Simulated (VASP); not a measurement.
# LiZn (Fd-3m) in VASP: single point with PBEsol

Aim: the single point of LiZn with PBEsol.

Everything below comes from runs of VASP 6.6.1. Logs are shortened: lines on timing, memory, paths and dates and some standing lists are left out, and cuts for length are marked.

## Step 1: The cell of the first run

The structure is cubic, space group Fd-3m (No. 227). Conventional cell: a = 6.222 Å, b = 6.222 Å, c = 6.222 Å, α = 90.00°, β = 90.00°, γ = 90.00°. Within 3.6 Å of Li (site symmetry -43m) lie 4 Li at 2.69 Å and 10 Zn at 2.69 to 3.11 Å. Zn (site symmetry -43m) has 10 Li at 2.69 to 3.11 Å and 4 Zn at 2.69 Å within 3.6 Å.

## Step 2: Single point, PBEsol

INCAR

```
ALGO = Normal ; EDIFF = 1E-7
ENCUT = 520 ; GGA = PS
ISIF = 2 ; ISMEAR = 0
LASPH = T ; LCHARG = T
LELF = T ; LREAL = F
LVHAR = T ; LWAVE = F
NBANDS = 23 ; NELM = 60
PREC = Accurate ; SIGMA = 0.05
```

KPOINTS

```
k-points
0
Gamma
  10 10 10
```

POSCAR

```
LiZn
1.0
    0.0000000000      3.1109997716      3.1109997716
    3.1109997716      0.0000000000      3.1109997716
    3.1109997716      3.1109997716      0.0000000000
Li Zn
2 2
Direct
    0.5000000000      0.5000000000      0.5000000000
    0.7500000000      0.7500000000      0.7500000000
    0.0000000000      0.0000000000      0.0000000000
    0.2500000000      0.2500000000      0.2500000000
```

Potentials or basis: VASP PAW PBE potentials, release 64 (Li_sv, Zn).

On the command line:

```
$ cat potpaw_PBE.64/Li_sv/POTCAR potpaw_PBE.64/Zn/POTCAR > POTCAR
$ mpirun -np 1 vasp_std > vasp.out
```

OUTCAR:

```text
EDIFF = 1E-7
   ENCUT = 520
   GGA = PS
   ISIF = 2
   ISMEAR = 0
   LASPH = T
   LREAL = F
   NELM = 60
   PREC = Accurate

 ion  position               nearest neighbor table
   1  0.500  0.500  0.500-   4 2.69   4 2.69   4 2.69   4 2.69
   2  0.750  0.750  0.750-   3 2.69   3 2.69   3 2.69   3 2.69
   3  0.000  0.000  0.000-   2 2.69   2 2.69   2 2.69   2 2.69   4 2.69   4 2.69   4 2.69   4 2.69

   4  0.250  0.250  0.250-   3 2.69   3 2.69   3 2.69   1 2.69   3 2.69   1 2.69   1 2.69   1 2.69

  LATTYP: Found a face centered cubic cell.
 ALAT       =     6.2219995432

  Lattice vectors:

 A1 = (   0.0000000000,   3.1109997716,   3.1109997716)
 A2 = (   3.1109997716,   0.0000000000,   3.1109997716)
 A3 = (   3.1109997716,   3.1109997716,   0.0000000000)

Analysis of symmetry for initial positions (statically):
=====================================================================
 Subroutine PRICEL returns:
 Original cell was already a primitive cell.

 Routine SETGRP: Setting up the symmetry group for a
 face centered cubic supercell.

 Subroutine GETGRP returns: Found 48 space group operations
 (whereof 24 operations were pure point group operations)
 out of a pool of 48 trial point group operations.

The static configuration has the point symmetry T_d .
 The point group associated with its full space group is O_h .

Analysis of symmetry for dynamics (positions and initial velocities):
=====================================================================
 Subroutine PRICEL returns:
 Original cell was already a primitive cell.

 Routine SETGRP: Setting up the symmetry group for a
 face centered cubic supercell.

 Subroutine GETGRP returns: Found 48 space group operations
 (whereof 24 operations were pure point group operations)
 out of a pool of 48 trial point group operations.

The dynamic configuration has the point symmetry T_d .
 The point group associated with its full space group is O_h .

 Subroutine INISYM returns: Found 48 space group operations
 (whereof 24 operations are pure point group operations),
 and found     1 'primitive' translations

----------------------------------------------------------------------------------------

                                     Primitive cell

  volume of cell :      60.2185

  direct lattice vectors                    reciprocal lattice vectors
     0.000000000  3.110999772  3.110999772    -0.160720038  0.160720038  0.160720038
     3.110999772  0.000000000  3.110999772     0.160720038 -0.160720038  0.160720038
     3.110999772  3.110999772  0.000000000     0.160720038  0.160720038 -0.160720038

  length of vectors
     4.399618070  4.399618070  4.399618070     0.278375271  0.278375271  0.278375271

  position of ions in fractional coordinates (direct lattice)
     0.500000000  0.500000000  0.500000000
     0.750000000  0.750000000  0.750000000
     0.000000000  0.000000000  0.000000000
     0.250000000  0.250000000  0.250000000

  ion indices of the primitive-cell ions
   primitive index   ion index
                 1           1
                 2           2
                 3           3
                 4           4

----------------------------------------------------------------------------------------

 KPOINTS: k-points

Automatic generation of k-mesh.
 Grid dimensions read from file:
 generate k-points for:   10   10   10

 Generating k-lattice:

  Cartesian coordinates                     Fractional coordinates (reciprocal lattice)
    -0.016072004  0.016072004  0.016072004     0.100000000  0.000000000  0.000000000
     0.016072004 -0.016072004  0.016072004     0.000000000  0.100000000  0.000000000
     0.016072004  0.016072004 -0.016072004     0.000000000  0.000000000  0.100000000

  Length of vectors
     0.027837527  0.027837527  0.027837527

  Shift w.r.t. Gamma in fractional coordinates (k-lattice)
     0.000000000  0.000000000  0.000000000

 Subroutine IBZKPT returns following result:
 ===========================================

 Found     47 irreducible k-points:

 Following reciprocal coordinates:
            Coordinates               Weight
  0.000000  0.000000  0.000000      1.000000
  0.100000  0.000000  0.000000      8.000000
  0.200000  0.000000  0.000000      8.000000
  0.300000  0.000000  0.000000      8.000000
  0.400000  0.000000  0.000000      8.000000
  0.500000  0.000000  0.000000      4.000000
[... 16 lines left out ...]
  0.300000  0.300000  0.000000      6.000000
  0.400000  0.300000  0.000000     24.000000
 [... further k-points ...]
   k-points           NKPTS =     47   k-points in BZ     NKDIM =     47   number of bands    NBANDS=     23
   number of dos      NEDOS =    301   number of ions     NIONS =      4
   total plane-waves  NPLWV =  46656
   dimension x,y,z NGX =    36 NGY =   36 NGZ =   36
   dimension x,y,z NGXF=    72 NGYF=   72 NGZF=   72
   ions per type =               2   2
   NGX,Y,Z   is equivalent  to a cutoff of  13.60, 13.60, 13.60 a.u.
   NGXF,Y,Z  is equivalent  to a cutoff of  27.21, 27.21, 27.21 a.u.
 SYSTEM =  unknown system
   PREC   = accura    normal or accurate (medium, high low for compatibility)
   ISTART =      0    job   : 0-new  1-cont  2-samecut
   ICHARG =      2    charge: 1-file 2-atom 10-const
   ISPIN  =      1    spin polarized calculation?
   LNONCOLLINEAR =      F non collinear calculations
   LSORBIT =      F    spin-orbit coupling
   LASPH  =      T    aspherical Exc in radial PAW
   ENCUT  =  520.0 eV  38.22 Ry    6.18 a.u.   8.18  8.18  8.18*2*pi/ulx,y,z
   NELM   =     60;   NELMIN=  2; NELMDL= -5     # of ELM steps
   EDIFF  = 0.1E-06   stopping-criterion for ELM
   LREAL  =      F    real-space projection
   EDIFFG = 0.1E-05   stopping-criterion for IOM
   NSW    =      0    number of steps for IOM
   IBRION =     -1    ionic relax: 0-MD 1-quasi-New 2-CG
   NFREE  =      0    steps in history (QN), initial steepest desc. (CG)
   ISIF   =      2    stress and relaxation
   ISYM   =      2    0-nonsym 1-usesym 2-fastsym
   POTIM  = 0.5000    time-step for ionic-motion
   TEBEG  =    0.0;   TEEND  =   0.0 temperature during run
   PSTRESS=    0.0 pullay stress
   NELECT =      30.0000    total number of electrons
   NUPDOWN=      -1.0000    fix difference up-down
   EMIN   =  10.00;   EMAX   =-10.00  energy-range for DOS
   EFERMI =   0.00;   METHOD = LEGACY
   ISMEAR =     0;   SIGMA  =   0.05  broadening in eV -4-tet -1-fermi 0-gaus
   EFERMI_NEDOS =   21; number of points for ismear=-14 and -15
   IALGO  =     38    algorithm
   IMIX   =      4    mixing-type and parameters
     AMIX     =   0.40;   BMIX     =  1.00
     AMIX_MAG =   1.60;   BMIX_MAG =  1.00
  volume/ion in A,a.u.               =      15.05       101.59
  Fermi-wavevector in a.u.,A,eV,Ry     =   1.297793  2.452472 22.915823  1.684265
  Thomas-Fermi vector in A             =   2.429162
   LORBIT       =      0    0 simple, 1 ext, 2 COOP (PROOUT), +10 PAW based schemes
   GGA     = PS    functional components
   LHFCALC =     F    Hartree Fock is set to
   AEXX    =    0.0000 exact exchange contribution
   IVDW    =     0    specifies the selected vdW correction
   LEPSILON=     F    determine dielectric tensor
   LRPA    =     F    only Hartree local field effects (RPA)
 non-spin polarized calculation
 Gauss-broadening in eV      SIGMA  =   0.05
  energy-cutoff  :      520.00
  volume of cell :       60.22
 maximum number of plane-waves:      1639
 NGX is ok and might be reduce to    36
   NGX = 17   NGY = 17   NGZ = 17

 number of electron      30.0000030 magnetization

 Free energy of the ion-electron system (eV)
  ---------------------------------------------------
  ext. energy  EPLUGINS =         0.00000000
  ---------------------------------------------------
  free energy    TOTEN  =        -7.86505727 eV

  energy without entropy =       -7.86394235  energy(sigma->0) =       -7.86449981

 E-fermi :   1.7472     XC(G=0):  -9.8185

 val. band max:        1.7137280496   @ k =   0.3000   0.3000   0.0000
 cond. band min:       1.7995633189   @ k =  -0.4000   0.3000   0.0000
 fundamental gap:      0.0858352692
 Fermi energy:         1.7471502527

 k-point     1 :       0.0000    0.0000    0.0000
  band No.  band energies     occupation
      1     -43.4686      2.00000
      2     -43.4175      2.00000
      3      -5.6717      2.00000
      4      -5.3542      2.00000
      5      -5.3542      2.00000
      6      -5.3542      2.00000
[... 15 lines left out ...]
     22       7.9250      0.00000
     23       7.9251      0.00000

 k-point     2 :       0.1000    0.0000    0.0000
  band No.  band energies     occupation
      1     -43.4676      2.00000
      2     -43.4182      2.00000
      3      -5.5904      2.00000
      4      -5.3805      2.00000
      5      -5.3805      2.00000
      6      -5.3503      2.00000
[... 15 lines left out ...]
     22       7.6229      0.00000
     23       8.2845      0.00000

 k-point     3 :       0.2000    0.0000    0.0000
  band No.  band energies     occupation
      1     -43.4649      2.00000
      2     -43.4208      2.00000
      3      -5.4075      2.00000
      4      -5.3980      2.00000
      5      -5.3980      2.00000
      6      -5.3317      2.00000
[... 15 lines left out ...]
     22       8.2621      0.00000
     23       9.5885      0.00000

 k-point     4 :       0.3000    0.0000    0.0000
  band No.  band energies     occupation
      1     -43.4611      2.00000
      2     -43.4246      2.00000
      3      -5.3972      2.00000
      4      -5.3972      2.00000
      5      -5.3479      2.00000
      6      -5.2651      2.00000
[... 15 lines left out ...]
     22       8.8884      0.00000
     23      10.7593      0.00000

 k-point     5 :       0.4000    0.0000    0.0000
  band No.  band energies     occupation
      1     -43.4573      2.00000
      2     -43.4282      2.00000
      3      -5.3817      2.00000
      4      -5.3817      2.00000
      5      -5.3389      2.00000
      6      -5.2830      2.00000
[... 434 lines left out ...]
 k-point    22 :      -0.2000    0.2000    0.0000
  band No.  band energies     occupation
      1     -43.4596      2.00000
      2     -43.4260      2.00000
      3      -5.4345      2.00000
      4      -5.3872      2.00000
      5      -5.3207      2.00000
      6      -5.2859      2.00000
[... 15 lines left out ...]
     22       9.2607      0.00000
     23      12.4298      0.00000

 k-point    23 :       0.3000    0.3000    0.0000
  band No.  band energies     occupation
      1     -43.4578      2.00000
      2     -43.4278      2.00000
      3      -5.4538      2.00000
      4      -5.3578      2.00000
      5      -5.3578      2.00000
      6      -5.2381      2.00000
[... 15 lines left out ...]
     22      11.5258      0.00000
     23      11.5258      0.00000

 k-point    24 :       0.4000    0.3000    0.0000
  band No.  band energies     occupation
      1     -43.4541      2.00000
      2     -43.4315      2.00000
      3      -5.4483      2.00000
      4      -5.3623      2.00000
      5      -5.3603      2.00000
      6      -5.2547      2.00000
[... 15 lines left out ...]
     22      12.5832      0.00000
     23      12.8220      0.00000

 [... further k-points ...]
[... 5 lines left out ...]
  --------------------------------------------------------------------------------------
  -------------------------------------------------------------------------------------
  Total       -1.1678023     -1.1678023     -1.1678023      0.0000000      0.0000000     -0.0000000
  in kB      -31.0706243    -31.0706243    -31.0706243      0.0000000      0.0000000     -0.0000000
  external PRESSURE =     -31.0706243 kB  Pullay stress =       0.0000000 kB

 VOLUME and BASIS-vectors are now :
 -----------------------------------------------------------------------------
  energy-cutoff  :      520.00
  volume of cell :       60.22
      direct lattice vectors                 reciprocal lattice vectors
     0.000000000  3.110999772  3.110999772    -0.160720038  0.160720038  0.160720038
     3.110999772  0.000000000  3.110999772     0.160720038 -0.160720038  0.160720038
     3.110999772  3.110999772  0.000000000     0.160720038  0.160720038 -0.160720038

 POSITION                                       TOTAL-FORCE (eV/Angst)
 -----------------------------------------------------------------------------------
      3.11100      3.11100      3.11100        -0.000000      0.000000     -0.000000
      4.66650      4.66650      4.66650        -0.000000     -0.000000      0.000000
      0.00000      0.00000      0.00000         0.000000      0.000000      0.000000
      1.55550      1.55550      1.55550         0.000000      0.000000      0.000000
 -----------------------------------------------------------------------------------
    total drift:                                0.000000      0.000000      0.000000

  FREE ENERGIE OF THE ION-ELECTRON SYSTEM (eV)
  ---------------------------------------------------
  free  energy   TOTEN  =        -7.8650572656 eV

  energy  without entropy=       -7.8639423520  energy(sigma->0) =       -7.86449981
```

It took 29 s on 1 thread of Intel Xeon 6975P-C (Granite Rapids), shared host; peak memory 0.22 GiB.

What came out:

| Property | Result |
| --- | --- |
| Free energy | -7.8651 eV |
| Band gap on the k mesh | zero (bands 15 and 16 overlap by 4.81 eV) |

Caveat: the cutoff is under 1.25 times the usual one of these potentials, so pressure, stress and relaxed cells hold a basis-set (Pulay) error; the PAW data sets were made with another functional, which shifts forces and pressure a little.

The gap in the log of VASP goes by the Fermi energy; the results here count the filled bands.